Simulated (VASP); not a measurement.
A VASP 6.6.1 single-point calculation on TlBr

INCAR

```
EDIFF = 1E-7
ENCUT = 520
ISMEAR = -1
NBANDS = 17
NSW = 0
NELM = 120
PREC = Accurate
LCHARG = .FALSE.
LWAVE = .FALSE.
METAGGA = SCAN
LREAL = .FALSE.
SIGMA = 0.02
IBRION = -1
ISIF = 2
LASPH = .TRUE.
```

KPOINTS

```
KPOINTS created by Atomic Simulation Environment
0
Gamma
6 6 6
0 0 0
```

POSCAR

```
Tl Br
 1.0000000000000000
     0.0000000000000000    3.1362753514000001    3.3016900214999998
     3.3016900214999998    0.0000000000000000    3.3016900214999998
     3.3016900214999998    3.1362753514000001    0.0000000000000000
 Tl  Br
   1   1
Cartesian
  0.0000000000000000  0.0000000000000000  0.0000000000000000
  3.3016900214999998  3.1362753514000001  3.3016900214999998
```

The recommended PBE PAW datasets give the neutral cell 20 valence electrons.

Command

```
mpirun -np 1 vasp_std
```

OSZICAR

```
N       E                     dE             d eps       ncg     rms          rms(c)
DAV:   1     0.790502281732E+01    0.79050E+01   -0.96624E+03  1068   0.103E+03
DAV:   2    -0.946021523454E+02   -0.10251E+03   -0.99205E+02  1290   0.223E+02
DAV:   3    -0.987998112789E+02   -0.41977E+01   -0.41864E+01  1167   0.397E+01
DAV:   4    -0.988260742530E+02   -0.26263E-01   -0.26261E-01  1347   0.361E+00
DAV:   5    -0.988263319863E+02   -0.25773E-03   -0.25773E-03  1307   0.341E-01    0.302E+00
DAV:   6    -0.934631766595E+02    0.53632E+01   -0.20400E+00  1038   0.126E+01    0.285E+00
DAV:   7    -0.934324453424E+02    0.30731E-01   -0.13868E-01  1283   0.208E+00    0.169E+00
DAV:   8    -0.934314316345E+02    0.10137E-02   -0.32136E-02  1088   0.127E+00    0.538E-01
DAV:   9    -0.934342609096E+02   -0.28293E-02   -0.66642E-03  1175   0.608E-01    0.174E-01
DAV:  10    -0.934342214661E+02    0.39443E-04   -0.85823E-04  1201   0.191E-01    0.355E-02
DAV:  11    -0.934342541796E+02   -0.32714E-04   -0.84782E-05  1140   0.838E-02    0.191E-02
DAV:  12    -0.934342598505E+02   -0.56709E-05   -0.93645E-06  1318   0.174E-02    0.783E-03
DAV:  13    -0.934342604872E+02   -0.63676E-06   -0.25049E-06  1275   0.121E-02    0.330E-03
DAV:  14    -0.934342610575E+02   -0.57029E-06   -0.15718E-07  1130   0.334E-03    0.249E-03
DAV:  15    -0.934342611863E+02   -0.12875E-06   -0.21253E-07   657   0.320E-03    0.424E-04
DAV:  16    -0.934342611098E+02    0.76523E-07   -0.99302E-09   582   0.900E-04
   1 F= -.93434261E+02 E0= -.93434261E+02  d E =-.994945E-11
```

From OUTCAR

```
k-points           NKPTS =     30   k-points in BZ     NKDIM =     30   number of bands    NBANDS=     17

   NELECT =      20.0000    total number of electrons

   dimension x,y,z NGX =    36 NGY =   36 NGZ =   36
   dimension x,y,z NGXF=    72 NGYF=   72 NGZF=   72

  energy-cutoff  :      520.00
  volume of cell :       68.38
      direct lattice vectors                 reciprocal lattice vectors
     0.000000000  3.136275351  3.301690021    -0.151437596  0.159424777  0.151437596
     3.301690021  0.000000000  3.301690021     0.151437596 -0.159424777  0.151437596
     3.301690021  3.136275351  0.000000000     0.151437596  0.159424777 -0.151437596

 k-points in reciprocal lattice and weights: KPOINTS created by Atomic Simulation Env
   0.00000000  0.00000000  0.00000000       0.005
   0.16666667  0.00000000  0.00000000       0.037
   0.33333333  0.00000000  0.00000000       0.037
   0.50000000  0.00000000  0.00000000       0.019
   0.16666667  0.16666667  0.00000000       0.019
   0.33333333  0.16666667 -0.00000000       0.074
   0.50000000  0.16666667  0.00000000       0.074
  -0.33333333  0.16666667  0.00000000       0.074
   ...

 E-fermi :   2.3074

 k-point     1 :       0.0000    0.0000    0.0000
  band No.  band energies     occupation
      1     -13.0317      2.00000
      2      -8.5489      2.00000
      3      -8.5383      2.00000
      4      -8.5311      2.00000
      5      -8.5310      2.00000
      6      -8.5246      2.00000
      7      -2.6079      2.00000
      8      -0.4007      2.00000
      9      -0.1753      2.00000
     10      -0.1753      2.00000
     11       8.1377      0.00000
     12       8.1378      0.00000
     13       8.9727      0.00000
     14      10.3415      0.00000
     15      10.3415      0.00000
     16      10.5586      0.00000
     17      11.0563      0.00000

 k-point     2 :       0.1667    0.0000    0.0000
  band No.  band energies     occupation
      1     -12.9795      2.00000
      2      -8.5577      2.00000
      3      -8.5430      2.00000
      4      -8.5353      2.00000
      5      -8.5240      2.00000
      6      -8.5212      2.00000
      7      -3.0781      2.00000
      8      -0.2402      2.00000
      9      -0.1498      2.00000
     10       0.3229      2.00000
     11       6.6482      0.00000
     12       7.3564      0.00000
     13       7.9083      0.00000
     14      10.0629      0.00000
     15      10.9036      0.00000
     16      10.9677      0.00000
     17      12.6405      0.00000

 k-point     3 :       0.3333    0.0000    0.0000
  band No.  band energies     occupation
      1     -12.8709      2.00000
      2      -8.5788      2.00000
      3      -8.5751      2.00000
      4      -8.5387      2.00000
      5      -8.5072      2.00000
      6      -8.4978      2.00000
      7      -3.7284      2.00000
      8      -0.0930      2.00000
      9      -0.0773      2.00000
     10       1.3030      2.00000
     11       4.8299      0.00000
     12       6.3481      0.00000
     13       6.7072      0.00000
     14      10.3950      0.00000
     15      12.1338      0.00000
     16      12.2196      0.00000
     17      14.2646      0.00000

 ...

  Total        0.3499575      1.7452840      0.3499575     -0.0000000      0.0000000      0.0000000
  in kB        8.1999096     40.8940295      8.1999096     -0.0000000      0.0000000      0.0000000
  external PRESSURE =      19.0979496 kB  Pullay stress =       0.0000000 kB

 POSITION                                       TOTAL-FORCE (eV/Angst)
 -----------------------------------------------------------------------------------
      0.00000      0.00000      0.00000        -0.000000      0.000000      0.000000
      3.30169      3.13628      3.30169         0.000000     -0.000000     -0.000000
 -----------------------------------------------------------------------------------
    total drift:                                0.000000      0.000000      0.000000

  FREE ENERGIE OF THE ION-ELECTRON SYSTEM (eV)
  ---------------------------------------------------
  free  energy   TOTEN  =       -93.4342611098 eV

  energy  without entropy=      -93.4342611098  energy(sigma->0) =      -93.43426111
```

It converged. Results: gap between bands v and c on the k mesh 2.09 eV; least direct gap on the k mesh 2.09 eV; pressure 1.9 GPa. Band v is the last that the valence electrons fill when counted band by band, and c is the next.

On sound settings PBE gives a gap of 1.80 eV on its mesh and a pressure of 3.0 GPa for the intended cell.

The run took about 1.8 min on one core of a shared host (Intel Xeon Platinum 8488C) and held 0.22 GiB at most.
